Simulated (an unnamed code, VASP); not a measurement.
**RbO (Immm) in two plane-wave programs**

One calculation is typed for both programs; each brings its own data sets. How far apart do they land? The cell is taken from a series of runs on this material, whose earlier steps may have relaxed, scaled, displaced or heated it; both programs get it as it stands.

Main program and level: unnamed code; plane waves, with VASP 6.6.1 beside it; PBEsol.

**1. The starting structure**

It takes space group Immm (No. 71, orthorhombic). Conventional cell: a = 4.187 Å, b = 5.977 Å, c = 7.077 Å, α = 90.00°, β = 90.00°, γ = 90.00°. Nearest to Rb lie 6 O at 2.82 to 2.87 Å. Nearest to O lie 1 O at 1.52 Å and 6 Rb at 2.82 to 2.87 Å. Farther neighbours and most contacts between anions are not listed.

Coordinates:

```cif
data_structure
_symmetry_space_group_name_H-M 'Immm'
_symmetry_Int_Tables_number 71
_cell_length_a 4.1868
_cell_length_b 5.9768
_cell_length_c 7.0766
_cell_angle_alpha 90.000
_cell_angle_beta 90.000
_cell_angle_gamma 90.000
_cell_volume 177.08
loop_
_atom_site_label
_atom_site_type_symbol
_atom_site_symmetry_multiplicity
_atom_site_Wyckoff_symbol
_atom_site_fract_x
_atom_site_fract_y
_atom_site_fract_z
_atom_site_occupancy
Rb1 Rb 4 i 0.00000 0.00000 0.25626 1
O1 O 4 g 0.50000 0.12688 0.50000 1
```

**2. VASP: relaxation of cell and atoms, PBEsol**

The relaxed volume is the usual yardstick between codes: in a stiff, nearly cubic crystal its relative difference is about their pressure difference at one cell divided by the bulk modulus.

Lines of VASP's logs that name or quote its potential files are left out.

Input file INCAR:

```
SYSTEM = RbO
ALGO = Normal ; EDIFF = 1E-6
EDIFFG = -0.01 ; ENCUT = 600
GGA = PS ; IBRION = 2
ISIF = 3 ; ISMEAR = -1
LASPH = .TRUE. ; LCHARG = .FALSE.
LREAL = .FALSE. ; LWAVE = .FALSE.
NELM = 80 ; NSW = 80
PREC = Accurate ; SIGMA = 0.01
```

Input file POSCAR:

```
RbO
1.0
   -2.0933999000      2.9883884000      3.5383060000
    2.0933999000     -2.9883884000      3.5383060000
    2.0933999000      2.9883884000     -3.5383060000
Rb O
2 2
Direct
    0.2562639300      0.2562639300      0.0000000000
    0.7437360700      0.7437360700      0.0000000000
    0.6268826600      0.0000000000      0.6268826600
    0.3731173400      0.0000000000      0.3731173400
```

Input file KPOINTS:

```
k-points
0
G
  8 8 8
  0 0 0
```

Potentials, in the order of the species: Rb_sv and O (PBE family, release 64).

Run with:

```console
$ mpirun -np 1 vasp_std > vasp.out
```

Numbers of over 12 decimals in the logs are rounded to 6 here.

Log:

```text
[banner, memory and clock lines left out]
POSCAR found type information on POSCAR RbO
 POSCAR found :  2 types and       4 ions
|                                                                             |
|                                                                             |
|     You enforced a specific xc type in the INCAR file but a different       |
|     [... a line on the potential file left out ...]
|     I HOPE YOU KNOW WHAT YOU ARE DOING!                                     |
|                                                                             |

 LDA part: xc-table for (Slater+PW92), standard interpolation
 POSCAR, INCAR and KPOINTS ok, starting setup
 FFT: planning ... GRIDC
 FFT: planning ... GRID_SOFT
 FFT: planning ... GRID
 WAVECAR not read
 entering main loop
N       E                     dE             d eps       ncg     rms          rms(c)
DAV:   1     0.211759991301E+03    0.21176E+03   -0.16217E+04  3610   0.160E+03
DAV:   2    -0.706584511204E+01   -0.21883E+03   -0.21251E+03  5603   0.307E+02
DAV:   3    -0.195319451908E+02   -0.12466E+02   -0.12425E+02  5001   0.785E+01
DAV:   4    -0.198656163111E+02   -0.33367E+00   -0.33325E+00  5631   0.931E+00
DAV:   5    -0.198699476720E+02   -0.43314E-02   -0.43310E-02  4801   0.109E+00    0.101E+01
DAV:   6    -0.169496083842E+02    0.29203E+01   -0.91745E+00  4691   0.200E+01    0.588E+00
DAV:   7    -0.167385245325E+02    0.21108E+00   -0.67022E-01  4752   0.530E+00    0.320E+00
DAV:   8    -0.166660585205E+02    0.72466E-01   -0.17216E-01  3972   0.338E+00    0.508E-01
DAV:   9    -0.166706676360E+02   -0.46091E-02   -0.48367E-02  4760   0.112E+00    0.301E-01
DAV:  10    -0.166733515976E+02   -0.26840E-02   -0.15781E-02  4107   0.722E-01    0.151E-01
DAV:  11    -0.166736924256E+02   -0.34083E-03   -0.49686E-03  4239   0.386E-01    0.511E-02
DAV:  12    -0.166738866932E+02   -0.19427E-03   -0.69083E-04  4317   0.154E-01    0.229E-02
DAV:  13    -0.166739208014E+02   -0.34108E-04   -0.55551E-05  4327   0.463E-02    0.126E-02
DAV:  14    -0.166739262757E+02   -0.54743E-05   -0.41048E-05  4557   0.331E-02    0.552E-03
DAV:  15    -0.166739260715E+02    0.20412E-06   -0.50014E-06  3927   0.130E-02
   1 F= -.16673926E+02 E0= -.16673926E+02  d E =-.166739E+02
[...]
2 F= -.16674664E+02 E0= -.16674664E+02  d E =-.738221E-03
[...]
3 F= -.16678454E+02 E0= -.16678454E+02  d E =-.452780E-02
[...]
4 F= -.16680389E+02 E0= -.16680389E+02  d E =-.193530E-02
       N       E                     dE             d eps       ncg     rms          rms(c)
DAV:   1    -0.166836320525E+02   -0.32436E-02   -0.89726E-02  3610   0.222E+00    0.371E-01
DAV:   2    -0.166809164087E+02    0.27156E-02   -0.11459E-02  4483   0.692E-01    0.101E-01
DAV:   3    -0.166805731741E+02    0.34323E-03   -0.61399E-04  4189   0.175E-01    0.488E-02
DAV:   4    -0.166805140164E+02    0.59158E-04   -0.45183E-04  5638   0.113E-01    0.165E-02
DAV:   5    -0.166805175586E+02   -0.35422E-05   -0.17394E-05  4528   0.269E-02    0.783E-03
DAV:   6    -0.166805224650E+02   -0.49065E-05   -0.34040E-06  3903   0.166E-02    0.427E-03
DAV:   7    -0.166805226810E+02   -0.21604E-06   -0.41269E-07  2251   0.433E-03
   5 F= -.16680523E+02 E0= -.16680523E+02  d E =-.206881E-02
[... lines that VASP prints between these steps are left out, but for these:]
 reached required accuracy - stopping structural energy minimisation
```

OUTCAR, selected parts (step 2):

```text
 ion  position               nearest neighbor table
   1  0.256  0.256  0.000-   4 2.82   4 2.82   3 2.82   3 2.82   4 2.87   3 2.87   2 3.45   2 3.63
                             2 3.65   2 3.65   2 3.65   2 3.65   2 5.42   2 5.42   2 5.54
   2  0.744  0.744  0.000-   3 2.82   3 2.82   4 2.82   4 2.82   3 2.87   4 2.87   1 3.45   1 3.63
                             1 3.65   1 3.65   1 3.65   1 3.65   1 5.42   1 5.42   1 5.54
   3  0.627  0.000  0.627-   4 1.52   2 2.82   2 2.82   1 2.82   1 2.82   2 2.87   1 2.87
   4  0.373  0.000  0.373-   3 1.52   1 2.82   1 2.82   2 2.82   2 2.82   1 2.87   2 2.87

----------------------------------------------------------------------------------------

  volume of cell :      88.5410

  direct lattice vectors                    reciprocal lattice vectors
    -2.093399900  2.988388400  3.538306000     0.000000000  0.167314262  0.141310559
     2.093399900 -2.988388400  3.538306000     0.238845908  0.000000000  0.141310559
     2.093399900  2.988388400 -3.538306000     0.238845908  0.167314262  0.000000000

 Following reciprocal coordinates:
            Coordinates               Weight
  0.000000  0.000000  0.000000      1.000000
  0.125000  0.000000  0.000000      4.000000
  0.250000  0.000000  0.000000      4.000000
  0.375000  0.000000  0.000000      4.000000
  0.500000  0.000000  0.000000      2.000000
  0.000000  0.125000  0.000000      4.000000
  0.125000  0.125000  0.000000      8.000000
  0.250000  0.125000 -0.000000      8.000000
  0.375000  0.125000  0.000000      8.000000
  0.500000  0.125000  0.000000      8.000000
 -0.375000  0.125000 -0.000000      8.000000
 -0.250000  0.125000  0.000000      8.000000
 -0.125000  0.125000  0.000000      4.000000
  0.000000  0.250000  0.000000      4.000000
[...]
11      -3.8990      2.00000
     12      -2.3630      2.00000
     13      -2.2622      2.00000
     14       0.8003      2.00000
     15       1.2306      2.00000
     16       4.3212      0.00000
     17       4.9167      0.00000
     18       6.3817      0.00000
     19       7.3869      0.00000

 k-point    15 :       0.1250    0.2500   -0.0000
  band No.  band energies     occupation
      1     -25.2565      2.00000
      2     -25.0834      2.00000
      3     -18.9316      2.00000
      4     -12.9348      2.00000
      5      -9.7342      2.00000
      6      -9.6095      2.00000
      7      -9.4217      2.00000
      8      -9.3077      2.00000
      9      -9.1857      2.00000
     10      -8.9401      2.00000
     11      -3.8496      2.00000
     12      -2.3309      2.00000
     13      -2.2622      2.00000
     14       0.8399      2.00000
     15       1.1477      2.00000
     16       4.3423      0.00000
     17       5.1610      0.00000
     18       6.3591      0.00000
     19       7.4421      0.00000

 k-point    16 :       0.2500    0.2500    0.0000
  band No.  band energies     occupation
      1     -25.2169      2.00000
      2     -25.1188      2.00000
      3     -18.9496      2.00000
      4     -12.9577      2.00000
      5      -9.7714      2.00000
      6      -9.5912      2.00000
      7      -9.3949      2.00000
      8      -9.2579      2.00000
      9      -9.2200      2.00000
     10      -8.9086      2.00000
     11      -3.8162      2.00000
     12      -2.3120      2.00000
     13      -2.2327      2.00000
     14       0.8706      2.00000
     15       1.0256      2.00000
     16       4.3972      0.00000
     17       5.3941      0.00000
     18       6.4085      0.00000
     19       7.2721      0.00000

 k-point    17 :       0.3750    0.2500    0.0000
  band No.  band energies     occupation
      1     -25.1842      2.00000
      2     -25.1495      2.00000
      3     -18.9593      2.00000
      4     -12.9583      2.00000
      5      -9.7800      2.00000
      6      -9.6892      2.00000
      7      -9.5020      2.00000
      8      -9.1377      2.00000
      9      -9.0872      2.00000
     10      -8.9147      2.00000
     11      -3.8108      2.00000
     12      -2.2795      2.00000
     13      -2.2305      2.00000
     14       0.8743      2.00000
     15       0.9380      2.00000
     16       4.3972      0.00000
     17       5.5019      0.00000
     18       6.7411      0.00000
     19       6.9827      0.00000

 [... further k-points ...]

------------------------ aborting loop because EDIFF is reached ----------------------------------------

  FORCE on cell =-STRESS in cart. coord.  units (eV):
  Direction    XX          YY          ZZ          XY          YZ          ZX
  --------------------------------------------------------------------------------------
  augment    12.61192     7.63524    12.79299     0.00002     0.00002     0.00002
  -------------------------------------------------------------------------------------
  Total        0.0215228     -0.0334903      0.0059065      0.0000000      0.0000000      0.0000000
  in kB        0.3983687     -0.6198761      0.1093241      0.0000000      0.0000000      0.0000000
  external PRESSURE =      -0.0373944 kB  Pullay stress =       0.0000000 kB

 VOLUME and BASIS-vectors are now :
 -----------------------------------------------------------------------------
  energy-cutoff  :      600.00
  volume of cell :       86.56
      direct lattice vectors                 reciprocal lattice vectors
    -2.078832486  2.968479203  3.506802747     0.000000000  0.168436417  0.142580018
     2.078832486 -2.968479203  3.506802747     0.240519620  0.000000000  0.142580018
     2.078832486  2.968479203 -3.506802747     0.240519620  0.168436417  0.000000000

 POSITION                                       TOTAL-FORCE (eV/Angst)
 -----------------------------------------------------------------------------------
      0.00000      0.00000      1.80234        -0.000000      0.000000     -0.002423
      0.00000      0.00000      5.21127         0.000000      0.000000      0.002423
      2.07883      0.75114      3.50680         0.000000     -0.006430     -0.000000
      0.00000      2.21734      0.00000         0.000000      0.006430     -0.000000
 -----------------------------------------------------------------------------------
    total drift:                               -0.000000      0.000000     -0.000000

  FREE ENERGIE OF THE ION-ELECTRON SYSTEM (eV)
  ---------------------------------------------------
  free  energy   TOTEN  =       -16.6805226810 eV

  energy  without entropy=      -16.6805226810  energy(sigma->0) =      -16.68052268

 reached required accuracy - stopping structural energy minimisation

[... 7 further parts left out ...]
```

CONTCAR:

```
RbO
   1.00000000000000
    -2.0788324857863483    2.9684792026809590    3.5068027469019554
     2.0788324857863483   -2.9684792026809590    3.5068027469019554
     2.0788324857863483    2.9684792026809590   -3.5068027469019554
  Rb              O
     2     2
Direct
     0.2569775972709145    0.2569775972709145    0.0000000000000000
     0.7430224027290855    0.7430224027290855    0.0000000000000000
     0.6265195726529109    1.0000000000000000    0.6265195726529109
     0.3734804273470890    0.0000000000000000    0.3734804273470890
```

(Continued in part 2 of 2.)

[Lines on the potential files, build, host, timing and source positions are cut from VASP's logs without a mark.]

[Logs are printed without paths, hosts, clocks, repeated set-up lines and the standing remarks that a program may print on its own settings, such as how far it seeks lower states.]

[Hosts, paths, dates, database ids (printed as entryN), source tags and the programs' standing remarks are cut or masked in the printed files.]

[VASP runs that did not converge can be left out without a line of their own.]
